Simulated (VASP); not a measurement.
# ZrAu (P4/mmm) in VASP: single point with PBEsol

Aim: the single point of ZrAu with PBEsol.

Everything below comes from runs of VASP 6.6.1. Logs are shortened: lines on timing, memory, paths and dates and some standing lists are left out, and cuts for length are marked.

### Step 1. The crystal as given

The structure is tetragonal, space group P4/mmm (No. 123). The conventional cell has a = 3.166 Å, b = 3.166 Å, c = 3.918 Å, α = 90.00°, β = 90.00°, γ = 90.00°. Zr (site symmetry 4/mmm) has 8 Au at 2.97 Å and 4 Zr at 3.17 Å as nearest neighbours. Around Au (site symmetry 4/mmm) lie 8 Zr at 2.97 Å and 4 Au at 3.17 Å.

The cell comes from a database or a generator and needn't be the stable form of this composition.

### Step 2. Single point, PBEsol

File INCAR:

```
SYSTEM = ZrAu
PREC = Accurate ; ENCUT = 520
EDIFF = 1E-7 ; ISMEAR = -1
SIGMA = 0.02 ; LREAL = .FALSE.
LASPH = .TRUE. ; NELM = 80
ALGO = Normal ; ISIF = 2
LWAVE = .FALSE. ; LCHARG = .TRUE.
GGA = PS ; LELF = .TRUE.
LVHAR = .TRUE. ; NBANDS = 18
```

File KPOINTS:

```
Automatic mesh
0
G
  5 5 4
  0 0 0
```

File POSCAR:

```
ZrAu
1.0
    3.1656557200      0.0000000000      0.0000000000
    0.0000000000      3.1656557200      0.0000000000
    0.0000000000      0.0000000000      3.9175442800
Zr Au
1 1
Direct
    0.0000000000      0.0000000000      0.0000000000
    0.5000000000      0.5000000000      0.5000000000
```

Potentials or basis: VASP PAW PBE potentials, release 64 (Zr_sv, Au).

Command:

```console
$ cat potpaw_PBE.64/Zr_sv/POTCAR potpaw_PBE.64/Au/POTCAR > POTCAR
$ mpirun -np 1 vasp_std > vasp.out
```

OUTCAR:

```text
SYSTEM = ZrAu
   PREC = Accurate
   ENCUT = 520
   EDIFF = 1E-7
   ISMEAR = -1
   LREAL = .FALSE.
   LASPH = .TRUE.
   NELM = 80
   ISIF = 2
   GGA = PS

 ion  position               nearest neighbor table
   1  0.000  0.000  0.000-   2 2.97   2 2.97   2 2.97   2 2.97   2 2.97   2 2.97   2 2.97   2 2.97

   2  0.500  0.500  0.500-   1 2.97   1 2.97   1 2.97   1 2.97   1 2.97   1 2.97   1 2.97   1 2.97

  LATTYP: Found a simple tetragonal cell.
 ALAT       =     3.1656557200
 C/A-ratio  =     1.2375143182

  Lattice vectors:

 A1 = (   3.1656557200,   0.0000000000,   0.0000000000)
 A2 = (   0.0000000000,   3.1656557200,   0.0000000000)
 A3 = (   0.0000000000,   0.0000000000,   3.9175442800)

Analysis of symmetry for initial positions (statically):
=====================================================================
 Subroutine PRICEL returns:
 Original cell was already a primitive cell.

 Routine SETGRP: Setting up the symmetry group for a
 simple tetragonal supercell.

 Subroutine GETGRP returns: Found 16 space group operations
 (whereof 16 operations were pure point group operations)
 out of a pool of 16 trial point group operations.

The static configuration has the point symmetry D_4h.

Analysis of symmetry for dynamics (positions and initial velocities):
=====================================================================
 Subroutine PRICEL returns:
 Original cell was already a primitive cell.

 Routine SETGRP: Setting up the symmetry group for a
 simple tetragonal supercell.

 Subroutine GETGRP returns: Found 16 space group operations
 (whereof 16 operations were pure point group operations)
 out of a pool of 16 trial point group operations.

The dynamic configuration has the point symmetry D_4h.

 Subroutine INISYM returns: Found 16 space group operations
 (whereof 16 operations are pure point group operations),
 and found     1 'primitive' translations

----------------------------------------------------------------------------------------

                                     Primitive cell

  volume of cell :      39.2592

  direct lattice vectors                    reciprocal lattice vectors
     3.165655720  0.000000000  0.000000000     0.315890321  0.000000000  0.000000000
     0.000000000  3.165655720  0.000000000     0.000000000  0.315890321  0.000000000
     0.000000000  0.000000000  3.917544280     0.000000000  0.000000000  0.255261952

  length of vectors
     3.165655720  3.165655720  3.917544280     0.315890321  0.315890321  0.255261952

  position of ions in fractional coordinates (direct lattice)
     0.000000000  0.000000000  0.000000000
     0.500000000  0.500000000  0.500000000

  ion indices of the primitive-cell ions
   primitive index   ion index
                 1           1
                 2           2

----------------------------------------------------------------------------------------

 KPOINTS: Automatic mesh

Automatic generation of k-mesh.
 Grid dimensions read from file:
 generate k-points for:    5    5    4

 Generating k-lattice:

  Cartesian coordinates                     Fractional coordinates (reciprocal lattice)
     0.063178064  0.000000000  0.000000000     0.200000000  0.000000000  0.000000000
     0.000000000  0.063178064  0.000000000     0.000000000  0.200000000  0.000000000
     0.000000000  0.000000000  0.063815488     0.000000000  0.000000000  0.250000000

  Length of vectors
     0.063178064  0.063178064  0.063815488

  Shift w.r.t. Gamma in fractional coordinates (k-lattice)
     0.000000000  0.000000000  0.000000000

 Subroutine IBZKPT returns following result:
 ===========================================

 Found     18 irreducible k-points:

 Following reciprocal coordinates:
            Coordinates               Weight
  0.000000  0.000000  0.000000      1.000000
  0.200000  0.000000  0.000000      4.000000
  0.400000  0.000000  0.000000      4.000000
  0.200000  0.200000  0.000000      4.000000
  0.400000  0.200000  0.000000      8.000000
  0.400000  0.400000  0.000000      4.000000
[... 10 lines left out ...]
  0.400000  0.200000  0.500000      8.000000
  0.400000  0.400000  0.500000      4.000000
   k-points           NKPTS =     18   k-points in BZ     NKDIM =     18   number of bands    NBANDS=     18
   number of dos      NEDOS =    301   number of ions     NIONS =      2
   total plane-waves  NPLWV =  17280
   dimension x,y,z NGX =    24 NGY =   24 NGZ =   30
   dimension x,y,z NGXF=    48 NGYF=   48 NGZF=   60
   ions per type =               1   1
   NGX,Y,Z   is equivalent  to a cutoff of  12.60, 12.60, 12.73 a.u.
   NGXF,Y,Z  is equivalent  to a cutoff of  25.21, 25.21, 25.46 a.u.
 SYSTEM =  ZrAu
   PREC   = accura    normal or accurate (medium, high low for compatibility)
   ISTART =      0    job   : 0-new  1-cont  2-samecut
   ICHARG =      2    charge: 1-file 2-atom 10-const
   ISPIN  =      1    spin polarized calculation?
   LNONCOLLINEAR =      F non collinear calculations
   LSORBIT =      F    spin-orbit coupling
   LASPH  =      T    aspherical Exc in radial PAW
   ENCUT  =  520.0 eV  38.22 Ry    6.18 a.u.   5.89  5.89  7.28*2*pi/ulx,y,z
   NELM   =     80;   NELMIN=  2; NELMDL= -5     # of ELM steps
   EDIFF  = 0.1E-06   stopping-criterion for ELM
   LREAL  =      F    real-space projection
   EDIFFG = 0.1E-05   stopping-criterion for IOM
   NSW    =      0    number of steps for IOM
   IBRION =     -1    ionic relax: 0-MD 1-quasi-New 2-CG
   NFREE  =      0    steps in history (QN), initial steepest desc. (CG)
   ISIF   =      2    stress and relaxation
   ISYM   =      2    0-nonsym 1-usesym 2-fastsym
   POTIM  = 0.5000    time-step for ionic-motion
   TEBEG  =    0.0;   TEEND  =   0.0 temperature during run
   PSTRESS=    0.0 pullay stress
   NELECT =      23.0000    total number of electrons
   NUPDOWN=      -1.0000    fix difference up-down
   EMIN   =  10.00;   EMAX   =-10.00  energy-range for DOS
   EFERMI =   0.00;   METHOD = LEGACY
   ISMEAR =    -1;   SIGMA  =   0.02  broadening in eV -4-tet -1-fermi 0-gaus
   EFERMI_NEDOS =   21; number of points for ismear=-14 and -15
   IALGO  =     38    algorithm
   IMIX   =      4    mixing-type and parameters
     AMIX     =   0.40;   BMIX     =  1.00
     AMIX_MAG =   1.60;   BMIX_MAG =  1.00
  volume/ion in A,a.u.               =      19.63       132.47
  Fermi-wavevector in a.u.,A,eV,Ry     =   1.369842  2.588625 25.530870  1.876466
  Thomas-Fermi vector in A             =   2.495681
   LORBIT       =      0    0 simple, 1 ext, 2 COOP (PROOUT), +10 PAW based schemes
   GGA     = PS    functional components
   LHFCALC =     F    Hartree Fock is set to
   AEXX    =    0.0000 exact exchange contribution
   IVDW    =     0    specifies the selected vdW correction
   LEPSILON=     F    determine dielectric tensor
   LRPA    =     F    only Hartree local field effects (RPA)
 non-spin polarized calculation
  energy-cutoff  :      520.00
  volume of cell :       39.26
 maximum number of plane-waves:      1066
 NGX is ok and might be reduce to    24
   NGX = 11   NGY = 11   NGZ = 15

 number of electron      23.0000003 magnetization

 Free energy of the ion-electron system (eV)
  ---------------------------------------------------
  ext. energy  EPLUGINS =         0.00000000
  ---------------------------------------------------
  free energy    TOTEN  =       -14.06109874 eV

  energy without entropy =      -14.05720299  energy(sigma->0) =      -14.05915087

 E-fermi :   9.3781     XC(G=0): -12.0646

 val. band max:        9.3548760039   @ k =   0.2000   0.0000   0.2500
 cond. band min:       9.4112092932   @ k =   0.4000   0.0000   0.2500
 fundamental gap:      0.0563332893
 Fermi energy:         9.3780720538

 k-point     1 :       0.0000    0.0000    0.0000
  band No.  band energies     occupation
      1     -39.4842      2.00000
      2     -17.5803      2.00000
      3     -17.2066      2.00000
      4     -17.2066      2.00000
      5       1.4122      2.00000
      6       3.5284      2.00000
[... 10 lines left out ...]
     17      17.7906      0.00000
     18      17.7906      0.00000

 k-point     2 :       0.2000    0.0000    0.0000
  band No.  band energies     occupation
      1     -39.4650      2.00000
      2     -17.5619      2.00000
      3     -17.4200      2.00000
      4     -17.1896      2.00000
      5       2.1986      2.00000
      6       3.7969      2.00000
[... 10 lines left out ...]
     17      16.3855      0.00000
     18      19.8507      0.00000

 k-point     3 :       0.4000    0.0000    0.0000
  band No.  band energies     occupation
      1     -39.4338      2.00000
      2     -17.7499      2.00000
      3     -17.5318      2.00000
      4     -17.1619      2.00000
      5       3.6526      2.00000
      6       4.3815      2.00000
[... 10 lines left out ...]
     17      19.5962      0.00000
     18      20.1125      0.00000

 k-point     4 :       0.2000    0.2000    0.0000
  band No.  band energies     occupation
      1     -39.4462      2.00000
      2     -17.5413      2.00000
      3     -17.4085      2.00000
      4     -17.3857      2.00000
      5       2.8898      2.00000
      6       4.1000      2.00000
[... 249 lines left out ...]
      4     -17.3866      2.00000
      5       4.1188      2.00000
      6       4.3879      2.00000
[... 10 lines left out ...]
     17      18.0405      0.00000
     18      20.8020      0.00000

 k-point    17 :       0.4000    0.2000    0.5000
  band No.  band energies     occupation
      1     -39.4125      2.00000
      2     -17.7037      2.00000
      3     -17.5770      2.00000
      4     -17.3558      2.00000
      5       3.9935      2.00000
      6       4.0816      2.00000
[... 10 lines left out ...]
     17      15.3056      0.00000
     18      18.6582      0.00000

 k-point    18 :       0.4000    0.4000    0.5000
  band No.  band energies     occupation
      1     -39.3826      2.00000
      2     -17.6683      2.00000
      3     -17.6661      2.00000
      4     -17.5436      2.00000
      5       4.1818      2.00000
      6       4.3909      2.00000
[... 10 lines left out ...]
     17      16.2317      0.00000
     18      18.8975      0.00000

------------------------ aborting loop because EDIFF is reached ----------------------------------------

  FORCE on cell =-STRESS in cart. coord.  units (eV):
  Direction    XX          YY          ZZ          XY          YZ          ZX
  --------------------------------------------------------------------------------------
  -------------------------------------------------------------------------------------
  Total       -0.5492328     -0.5492328     -1.3148047      0.0000000     -0.0000000      0.0000000
  in kB      -22.4143285    -22.4143285    -53.6575127      0.0000000     -0.0000000      0.0000000
  external PRESSURE =     -32.8287232 kB  Pullay stress =       0.0000000 kB

 VOLUME and BASIS-vectors are now :
 -----------------------------------------------------------------------------
  energy-cutoff  :      520.00
  volume of cell :       39.26
      direct lattice vectors                 reciprocal lattice vectors
     3.165655720  0.000000000  0.000000000     0.315890321  0.000000000  0.000000000
     0.000000000  3.165655720  0.000000000     0.000000000  0.315890321  0.000000000
     0.000000000  0.000000000  3.917544280     0.000000000  0.000000000  0.255261952

 POSITION                                       TOTAL-FORCE (eV/Angst)
 -----------------------------------------------------------------------------------
      0.00000      0.00000      0.00000         0.000000      0.000000      0.000000
      1.58283      1.58283      1.95877         0.000000      0.000000      0.000000
 -----------------------------------------------------------------------------------
    total drift:                                0.000000      0.000000     -0.000000

  FREE ENERGIE OF THE ION-ELECTRON SYSTEM (eV)
  ---------------------------------------------------
  free  energy   TOTEN  =       -14.0610987447 eV

  energy  without entropy=      -14.0572029949  energy(sigma->0) =      -14.05915087
```

Wall time 11 s (1 thread of AMD EPYC 7R13 (Zen 3), shared host); peak memory 0.12 GiB.

Results:

```
Free energy            : -14.0611 eV
Pressure               : -3.3 GPa
Band gap on the k mesh : none (metal or under the smearing width)
```

Caveat: the k mesh is coarse (spacing up to 0.40 Å⁻¹), so the values aren't converged; the PAW data sets were made with another functional, which shifts forces and pressure a little.
